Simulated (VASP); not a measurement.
# LaSb (Fm-3m) in VASP: a series of runs

The runs below take LaSb through single point, relaxation of cell and atoms, with r2SCAN, PW91, PBE.

Program: VASP 6.6.1. These are calculated values, not measurements. Logs are shortened: lines on timing, memory, paths and dates and some standing lists are left out, and cuts for length are marked.

**1. Starting point**

The structure is cubic, space group Fm-3m (No. 225). The conventional cell has a = 6.490 Å, b = 6.490 Å, c = 6.490 Å, α = 90.00°, β = 90.00°, γ = 90.00°. La (site symmetry m-3m) has 6 Sb at 3.25 Å as nearest neighbours. Sb (site symmetry m-3m) is surrounded by 6 La at 3.25 Å.

**2. Single point, r2SCAN, spin-orbit coupling, no magnetisation**

run.py reads:

```python
from ase.calculators.vasp import Vasp
from ase.dft.bandgap import bandgap
from ase.io import read

atoms = read('POSCAR')
calc = Vasp(
    directory='calc',
    xc='r2scan',
    pp='PBE',
    setups='gw',
    prec='Accurate',
    encut=550,
    ediff=1e-07,
    ismear=-5,
    sigma=0.05,
    lreal=False,
    lasph=True,
    nelm=80,
    algo='Normal',
    isif=2,
    lwave=False,
    lcharg=True,
    lorbit=11,
    lsorbit=True,
    gga_compat=False,
    lmaxmix=6,
    lmixtau=True,
    lvhar=True,
    kpts=[5, 5, 5],
    gamma=True,
)
atoms.calc = calc

print('energy (eV):', atoms.get_potential_energy())
print('free energy (eV):', atoms.get_potential_energy(force_consistent=True))
print('forces (eV/A):')
print(atoms.get_forces())
print('stress (eV/A^3, Voigt):', atoms.get_stress())
print('Fermi level (eV):', calc.get_fermi_level())
gap, top, bottom = bandgap(calc)
print('band gap (eV):', gap, 'from (spin, k, band)', top, 'to', bottom)
```

POSCAR reads:

```
LaSb
1.0
    0.0000000000      3.2450000000      3.2450000000
    3.2450000000      0.0000000000      3.2450000000
    3.2450000000      3.2450000000      0.0000000000
La Sb
1 1
Direct
    0.0000000000      0.0000000000      0.0000000000
    0.5000000000      0.5000000000      0.5000000000
```

Potentials or basis: VASP PAW PBE potentials, release 64 (La_GW, Sb_d_GW).

Launch:

```bash
$ python run.py
```

The program printed:

```text
energy (eV): -58.6634833
free energy (eV): -58.6634833
forces (eV/A):
[[ 0.  0. -0.]
 [-0. -0.  0.]]
stress (eV/A^3, Voigt): [-1.34355100e-02 -1.34355100e-02 -1.34355100e-02  1.57123751e-07
  1.55095260e-07  1.57123751e-07]
Fermi level (eV): 6.36134902
band gap (eV): 0.0 from (spin, k, band) (None, None, None) to (None, None, None)
```

OUTCAR:

```text
ENCUT = 550.000000
   EDIFF = 1.00e-07
   METAGGA = R2SCAN
   PREC = Accurate
   ISIF = 2
   ISMEAR = -5
   LORBIT = 11
   NELM = 80
   LASPH = .TRUE.
   LSORBIT = .TRUE.
   LREAL = .FALSE.

 ion  position               nearest neighbor table
   1  0.000  0.000  0.000-   2 3.25   2 3.25   2 3.25   2 3.25   2 3.25   2 3.25
   2  0.500  0.500  0.500-   1 3.25   1 3.25   1 3.25   1 3.25   1 3.25   1 3.25

  LATTYP: Found a face centered cubic cell.
 ALAT       =     6.4900000000

  Lattice vectors:

 A1 = (   0.0000000000,   3.2450000000,   3.2450000000)
 A2 = (   3.2450000000,   0.0000000000,   3.2450000000)
 A3 = (   3.2450000000,   3.2450000000,   0.0000000000)

Analysis of symmetry for initial positions (statically):
=====================================================================
 Subroutine PRICEL returns:
 Original cell was already a primitive cell.

 Routine SETGRP: Setting up the symmetry group for a
 face centered cubic supercell.

 Subroutine GETGRP returns: Found 48 space group operations
 (whereof 48 operations were pure point group operations)
 out of a pool of 48 trial point group operations.

The static configuration has the point symmetry O_h .

Analysis of symmetry for dynamics (positions and initial velocities):
=====================================================================
 Subroutine PRICEL returns:
 Original cell was already a primitive cell.

 Routine SETGRP: Setting up the symmetry group for a
 face centered cubic supercell.

[... 1100 lines left out ...]
  free  energy   TOTEN  =       -58.6634832973 eV

  energy  without entropy=      -58.6634832973  energy(sigma->0) =      -58.66348330

 Spin-Orbit-Coupling matrix elements

 Ion:    1  E_soc:     -0.5695741
 l=   1
     0.0000000    -0.0928282    -0.0928282
    -0.0928282     0.0000000    -0.0928282
    -0.0928282    -0.0928282     0.0000000
 l=   2
     0.0000000    -0.0000593     0.0000000    -0.0000593    -0.0018010
    -0.0000593     0.0000000    -0.0013507    -0.0000593    -0.0004502
     0.0000000    -0.0013507     0.0000000    -0.0013507     0.0000000
    -0.0000593    -0.0000593    -0.0013507     0.0000000    -0.0004502
    -0.0018010    -0.0004502     0.0000000    -0.0004502     0.0000000
 l=   3
     0.0000000    -0.0000033     0.0000000     0.0000000     0.0000000    -0.0000216    -0.0002347
    -0.0000033     0.0000000    -0.0000054     0.0000000    -0.0000054    -0.0000087    -0.0000033
     0.0000000    -0.0000054     0.0000000    -0.0001647     0.0000028    -0.0000455     0.0000000
     0.0000000     0.0000000    -0.0001647     0.0000000    -0.0001647     0.0000000     0.0000000
     0.0000000    -0.0000054     0.0000028    -0.0001647     0.0000000    -0.0000455     0.0000000
    -0.0000216    -0.0000087    -0.0000455     0.0000000    -0.0000455     0.0000000    -0.0000216
    -0.0002347    -0.0000033     0.0000000     0.0000000     0.0000000    -0.0000216     0.0000000

 Ion:    2  E_soc:     -0.2347263
 l=   1
     0.0000000    -0.0253761    -0.0253761
    -0.0253761     0.0000000    -0.0253761
    -0.0253761    -0.0253761     0.0000000
 l=   2
     0.0000000    -0.0027598     0.0000000    -0.0027598    -0.0109852
    -0.0027598     0.0000000    -0.0082389    -0.0027598    -0.0027463
     0.0000000    -0.0082389     0.0000000    -0.0082389     0.0000000
    -0.0027598    -0.0027598    -0.0082389     0.0000000    -0.0027463
    -0.0109852    -0.0027463     0.0000000    -0.0027463     0.0000000
 l=   3
     0.0000000    -0.0000000     0.0000000     0.0000000     0.0000000     0.0000000     0.0000000
    -0.0000000     0.0000000    -0.0000000     0.0000000    -0.0000000    -0.0000000    -0.0000000
     0.0000000    -0.0000000     0.0000000     0.0000000    -0.0000000     0.0000000     0.0000000
     0.0000000     0.0000000     0.0000000     0.0000000     0.0000000     0.0000000     0.0000000
     0.0000000    -0.0000000    -0.0000000     0.0000000     0.0000000     0.0000000     0.0000000
     0.0000000    -0.0000000     0.0000000     0.0000000     0.0000000     0.0000000     0.0000000
     0.0000000    -0.0000000     0.0000000     0.0000000     0.0000000     0.0000000     0.0000000

 total charge

# of ion       s       p       d       f       tot
--------------------------------------------------
    1        2.044   5.682   0.495   0.101   8.322
    2        1.078   1.767   9.945   0.003  12.793
--------------------------------------------------
tot          3.122   7.449  10.441   0.104  21.115

 magnetization (x)

# of ion       s       p       d       f       tot
--------------------------------------------------
    1       -0.000  -0.000  -0.000   0.000   0.000
    2        0.000   0.000  -0.000  -0.000   0.000
--------------------------------------------------
tot         -0.000   0.000  -0.000   0.000   0.000

 magnetization (y)

# of ion       s       p       d       f       tot
--------------------------------------------------
    1       -0.000  -0.000  -0.000   0.000   0.000
    2        0.000   0.000  -0.000  -0.000   0.000
--------------------------------------------------
tot         -0.000   0.000  -0.000   0.000   0.000

 magnetization (z)

# of ion       s       p       d       f       tot
--------------------------------------------------
    1       -0.000  -0.000  -0.000   0.000   0.000
    2        0.000   0.000  -0.000  -0.000   0.000
--------------------------------------------------
tot         -0.000   0.000  -0.000   0.000   0.000
```

INCAR:

```text
ENCUT = 550.000000
SIGMA = 0.050000
EDIFF = 1.00e-07
ALGO = Normal
METAGGA = R2SCAN
PREC = Accurate
ISIF = 2
ISMEAR = -5
LMAXMIX = 6
LORBIT = 11
NELM = 80
LASPH = .TRUE.
LCHARG = .TRUE.
LVHAR = .TRUE.
LWAVE = .FALSE.
LSORBIT = .TRUE.
LMIXTAU = .TRUE.
GGA_COMPAT = .FALSE.
LREAL = .FALSE.
```

Run time: 20 min. Hardware: 1 thread of AMD EPYC 9R45 (Zen 5), shared host; peak memory 0.52 GiB.

Results:

* Free energy: -58.6635 eV
* Pressure: 2.2 GPa
* Valence electrons inside the program's atomic spheres: La 8.32; Sb 12.79

Caveat: the PAW data sets were made with another functional, which shifts forces and pressure a little.

**3. Relaxation of cell and atoms, PW91 (atoms moved at random, drawn with an rms of 0.02 Å)**

run.py reads:

```python
from ase.calculators.vasp import Vasp
from ase.io import read

atoms = read('LaSb.cif')
calc = Vasp(
    directory='calc',
    pp='PBE',
    setups='recommended',
    prec='Accurate',
    encut=600,
    ediff=1e-06,
    ismear=0,
    sigma=0.1,
    lreal=False,
    lasph=True,
    nelm=60,
    algo='Normal',
    isif=3,
    lwave=False,
    lcharg=False,
    gga='91',
    ibrion=2,
    nsw=60,
    ediffg=-0.01,
    kpts=[7, 7, 7],
    gamma=True,
)
atoms.calc = calc

print('energy (eV):', atoms.get_potential_energy())
print('free energy (eV):', atoms.get_potential_energy(force_consistent=True))
print('forces (eV/A):')
print(atoms.get_forces())
print('stress (eV/A^3, Voigt):', atoms.get_stress())
print('Fermi level (eV):', calc.get_fermi_level())
print('cell (A, degrees):', atoms.cell.cellpar())
print('volume (A^3):', atoms.get_volume())
print('scaled positions:')
print(atoms.get_scaled_positions())
```

LaSb.cif reads:

```cif
data_LaSb
_cell_length_a 4.58912301
_cell_length_b 4.58912301
_cell_length_c 4.58912301
_cell_angle_alpha 60.00000000
_cell_angle_beta 60.00000000
_cell_angle_gamma 60.00000000
_space_group_name_H-M_alt 'P1'
_space_group_name_Hall 'P 1'
_space_group_IT_number 1
loop_
_space_group_symop_operation_xyz
'x,y,z'
loop_
_atom_site_label
_atom_site_type_symbol
_atom_site_symmetry_multiplicity
_atom_site_Wyckoff_symbol
_atom_site_fract_x
_atom_site_fract_y
_atom_site_fract_z
_atom_site_occupancy
La1 La 1 a 0.0005470000 0.0053030000 -0.0076880000 1
Sb1 Sb 1 a 0.4968470000 0.5012280000 0.4977350000 1
```

Potentials or basis: VASP PAW PBE potentials, release 64 (La, Sb).

Launch:

```bash
$ python run.py
```

Run time: 8 min. Hardware: 1 thread of AMD EPYC 9R45 (Zen 5), shared host; peak memory 0.42 GiB.

Results (log left out):

```yaml
Free_energy: -11.6826 eV
Relaxed_volume: 35.10 Å³/atom
Relaxed_cell: a = 4.631 Å, b = 4.631 Å, c = 4.630 Å, α = 60.00°, β = 60.00°, γ = 59.99°
Space_group_after_relaxing_to_0.05_Å: Fm-3m (No. 225)
Energy_gained_by_relaxing: 4.9 meV/atom
Ionic_steps: 5
Pressure_after_relaxing: 0.0 GPa
Band_gap_on_the_k_mesh: none (metal or under the smearing width)
```

Forces in eV/Å, atoms in the order of the input:
```
La  -0.001 -0.001  0.002
Sb   0.001  0.001 -0.002
```

Step by step:
```csv
step,energy change (eV),largest force (eV/Å),pressure (GPa),volume (Å³)
1,0.0000,0.0964,1.50,68.34
2,-0.0052,0.0502,-0.95,71.55
3,-0.0090,0.0670,-0.03,70.25
4,-0.0094,0.0467,-0.02,70.24
5,-0.0097,0.0027,0.01,70.19
```

Final structure:
```
CELL_PARAMETERS angstrom
4.63059 0.00026 -0.00015
2.31552 4.01000 -0.00012
2.31525 1.33671 3.78014
ATOMIC_POSITIONS crystal
La 0.99875 0.00333 0.99494
Sb 0.49864 0.50320 0.49510
```

Levels at points of the mesh, in eV from the Fermi level:
| k point | band 6 | band 7 | band 8 | band 9 | band 10 | band 11 |
| --- | --- | --- | --- | --- | --- | --- |
| (0.00, 0.00, 0.00) | 0.24 | 0.25 | 0.25 | 1.36 | 1.36 | 1.36 |

Caveat: the PAW data sets were made with another functional, which shifts forces and pressure a little. Spin-orbit coupling is left out, which matters for the levels of La, Sb.

**4. Single point, PBE**

INCAR reads:

```
SYSTEM = LaSb
PREC     = Accurate       ! precision mode
ENCUT    = 500            ! plane-wave cutoff, eV
EDIFF    = 1E-7           ! SCF threshold, eV
ISMEAR   = 0              ! smearing method
SIGMA    = 0.02           ! smearing width, eV
LREAL    = .False.        ! projectors in reciprocal space
LASPH    = .True.         ! aspherical terms in the spheres
NELM     = 100            ! most SCF steps
ALGO     = Normal         ! electronic algorithm
ISIF     = 2              ! what is computed and relaxed
LWAVE    = .False.        ! write WAVECAR
LCHARG   = .True.         ! write CHGCAR
GGA      = PE             ! functional
LELF     = .True.         ! ELF
LVHAR    = .True.       
NBANDS   = 20             ! bands
```

KPOINTS reads:

```
regular mesh
0
Gamma
  3 3 3
  0 0 0
```

POSCAR is that of step 2.

Potentials or basis: VASP PAW PBE potentials, release 64 (La_GW, Sb_d_GW).

Launch:

```bash
$ cat potpaw_PBE.64/La_GW/POTCAR potpaw_PBE.64/Sb_d_GW/POTCAR > POTCAR
$ mpirun -np 1 vasp_std > vasp.out
```

OUTCAR:

```text
SYSTEM = LaSb
   PREC = Accurate
   ENCUT = 500
   EDIFF = 1E-7
   ISMEAR = 0
   LREAL = .False.
   LASPH = .True.
   NELM = 100
   ISIF = 2
   GGA = PE

 ion  position               nearest neighbor table
   1  0.000  0.000  0.000-   2 3.25   2 3.25   2 3.25   2 3.25   2 3.25   2 3.25
   2  0.500  0.500  0.500-   1 3.25   1 3.25   1 3.25   1 3.25   1 3.25   1 3.25

  LATTYP: Found a face centered cubic cell.
 ALAT       =     6.4900000000

  Lattice vectors:

 A1 = (   0.0000000000,   3.2450000000,   3.2450000000)
 A2 = (   3.2450000000,   0.0000000000,   3.2450000000)
 A3 = (   3.2450000000,   3.2450000000,   0.0000000000)

Analysis of symmetry for initial positions (statically):
=====================================================================
 Subroutine PRICEL returns:
 Original cell was already a primitive cell.

 Routine SETGRP: Setting up the symmetry group for a
 face centered cubic supercell.

 Subroutine GETGRP returns: Found 48 space group operations
 (whereof 48 operations were pure point group operations)
 out of a pool of 48 trial point group operations.

The static configuration has the point symmetry O_h .

Analysis of symmetry for dynamics (positions and initial velocities):
=====================================================================
 Subroutine PRICEL returns:
 Original cell was already a primitive cell.

 Routine SETGRP: Setting up the symmetry group for a
 face centered cubic supercell.

 Subroutine GETGRP returns: Found 48 space group operations
 (whereof 48 operations were pure point group operations)
 out of a pool of 48 trial point group operations.

The dynamic configuration has the point symmetry O_h .

 Subroutine INISYM returns: Found 48 space group operations
 (whereof 48 operations are pure point group operations),
 and found     1 'primitive' translations

----------------------------------------------------------------------------------------

                                     Primitive cell

  volume of cell :      68.3399
[... 86 lines left out ...]
   IMIX   =      4    mixing-type and parameters
     AMIX     =   0.40;   BMIX     =  1.00
     AMIX_MAG =   1.60;   BMIX_MAG =  1.00
  volume/ion in A,a.u.               =      34.17       230.59
  Fermi-wavevector in a.u.,A,eV,Ry     =   1.186246  2.241679 19.145825  1.407178
  Thomas-Fermi vector in A             =   2.322422
   LORBIT       =      0    0 simple, 1 ext, 2 COOP (PROOUT), +10 PAW based schemes
   GGA     = PE    functional components
   LHFCALC =     F    Hartree Fock is set to
   AEXX    =    0.0000 exact exchange contribution
   IVDW    =     0    specifies the selected vdW correction
   LEPSILON=     F    determine dielectric tensor
   LRPA    =     F    only Hartree local field effects (RPA)
 non-spin polarized calculation
 Gauss-broadening in eV      SIGMA  =   0.02
  energy-cutoff  :      500.00
  volume of cell :       68.34
 maximum number of plane-waves:      1807
 NGX is ok and might be reduce to    36
   NGX = 17   NGY = 17   NGZ = 17

 number of electron      25.9999992 magnetization

 Free energy of the ion-electron system (eV)
  ---------------------------------------------------
  ext. energy  EPLUGINS =         0.00000000
  ---------------------------------------------------
  free energy    TOTEN  =       -11.22420122 eV

  energy without entropy =      -11.22169371  energy(sigma->0) =      -11.22294747

 E-fermi :   6.2503     XC(G=0):  -9.6608

 val. band max:        6.2502731447   @ k =   0.3333   0.3333   0.0000
 cond. band min:       6.4187598832   @ k =   0.0000   0.0000   0.0000
 fundamental gap:      0.1684867385
 Fermi energy:         6.2502731447

 k-point     1 :       0.0000    0.0000    0.0000
  band No.  band energies     occupation
      1     -26.2723      2.00000
      2     -21.4733      2.00000
      3     -21.4733      2.00000
      4     -21.4446      2.00000
      5     -21.4446      2.00000
      6     -21.4446      2.00000
[... 81 lines left out ...]
     19       8.5453      0.00000
     20       8.5727      0.00000

------------------------ aborting loop because EDIFF is reached ----------------------------------------

  FORCE on cell =-STRESS in cart. coord.  units (eV):
  Direction    XX          YY          ZZ          XY          YZ          ZX
  --------------------------------------------------------------------------------------
  -------------------------------------------------------------------------------------
  Total        0.7117252      0.7117252      0.7117252     -0.0000000     -0.0000000     -0.0000000
  in kB       16.6858680     16.6858680     16.6858680     -0.0000000     -0.0000000     -0.0000000
  external PRESSURE =      16.6858680 kB  Pullay stress =       0.0000000 kB

 VOLUME and BASIS-vectors are now :
 -----------------------------------------------------------------------------
  energy-cutoff  :      500.00
  volume of cell :       68.34
      direct lattice vectors                 reciprocal lattice vectors
     0.000000000  3.245000000  3.245000000    -0.154083205  0.154083205  0.154083205
     3.245000000  0.000000000  3.245000000     0.154083205 -0.154083205  0.154083205
     3.245000000  3.245000000  0.000000000     0.154083205  0.154083205 -0.154083205

 POSITION                                       TOTAL-FORCE (eV/Angst)
 -----------------------------------------------------------------------------------
      0.00000      0.00000      0.00000         0.000000     -0.000000     -0.000000
      3.24500      3.24500      3.24500        -0.000000      0.000000      0.000000
 -----------------------------------------------------------------------------------
    total drift:                                0.000000      0.000000      0.000000

  FREE ENERGIE OF THE ION-ELECTRON SYSTEM (eV)
  ---------------------------------------------------
  free  energy   TOTEN  =       -11.2242012206 eV

  energy  without entropy=      -11.2216937113  energy(sigma->0) =      -11.22294747
```

OSZICAR:

```text
N       E                     dE             d eps       ncg     rms          rms(c)
DAV:   1     0.237975029340E+03    0.23798E+03   -0.79265E+03   192   0.900E+03
DAV:   2     0.277262146706E+02   -0.21025E+03   -0.20159E+03   308   0.979E+02
DAV:   3    -0.870414461800E+01   -0.36430E+02   -0.36081E+02   312   0.349E+02
DAV:   4    -0.112762286142E+02   -0.25721E+01   -0.25642E+01   320   0.578E+01
DAV:   5    -0.113734165293E+02   -0.97188E-01   -0.97133E-01   288   0.826E+00    0.192E+01
DAV:   6    -0.112238218824E+02    0.14959E+00   -0.59178E-01   304   0.117E+01    0.862E+00
DAV:   7    -0.112239036428E+02   -0.81760E-04   -0.16366E-01   312   0.989E+00    0.513E+00
DAV:   8    -0.112246250318E+02   -0.72139E-03   -0.38297E-03   320   0.134E+00    0.429E+00
DAV:   9    -0.112241417793E+02    0.48325E-03   -0.10477E-02   296   0.177E+00    0.111E-01
DAV:  10    -0.112241788015E+02   -0.37022E-04   -0.76404E-04   304   0.268E-01    0.289E-01
DAV:  11    -0.112241859893E+02   -0.71877E-05   -0.19497E-05   280   0.579E-02    0.978E-02
DAV:  12    -0.112242025123E+02   -0.16523E-04   -0.27768E-05   284   0.100E-01    0.738E-02
DAV:  13    -0.112242019925E+02    0.51977E-06   -0.22180E-06   248   0.384E-02    0.116E-02
DAV:  14    -0.112242013020E+02    0.69052E-06   -0.19902E-07   208   0.131E-02    0.111E-02
DAV:  15    -0.112242012206E+02    0.81438E-07   -0.23734E-08   184   0.728E-03
   1 F= -.11224201E+02 E0= -.11222947E+02  d E =-.250751E-02
```

stdout:

```text
POSCAR found type information on POSCAR LaSb
 POSCAR found :  2 types and       2 ions
 scaLAPACK will be used
 LDA part: xc-table for (Slater+PW92), standard interpolation
 POSCAR, INCAR and KPOINTS ok, starting setup
 FFT: planning ... GRIDC
 FFT: planning ... GRID_SOFT
 FFT: planning ... GRID
 WAVECAR not read
 entering main loop
```

It took 27 s on 1 thread of Intel Xeon Platinum 8375C at 2.90GHz (Ice Lake), shared host; peak memory 0.2 GiB.

What came out:

```
Free energy            : -11.2242 eV
Pressure               : 1.7 GPa
Band gap on the k mesh : none (metal or under the smearing width)
```

Caveat: the k mesh is coarse (spacing up to 0.56 Å⁻¹), so the values aren't converged. The run has no spin-orbit coupling, so splittings on La, Sb are missing.

(Continued in part 2 of 2.)
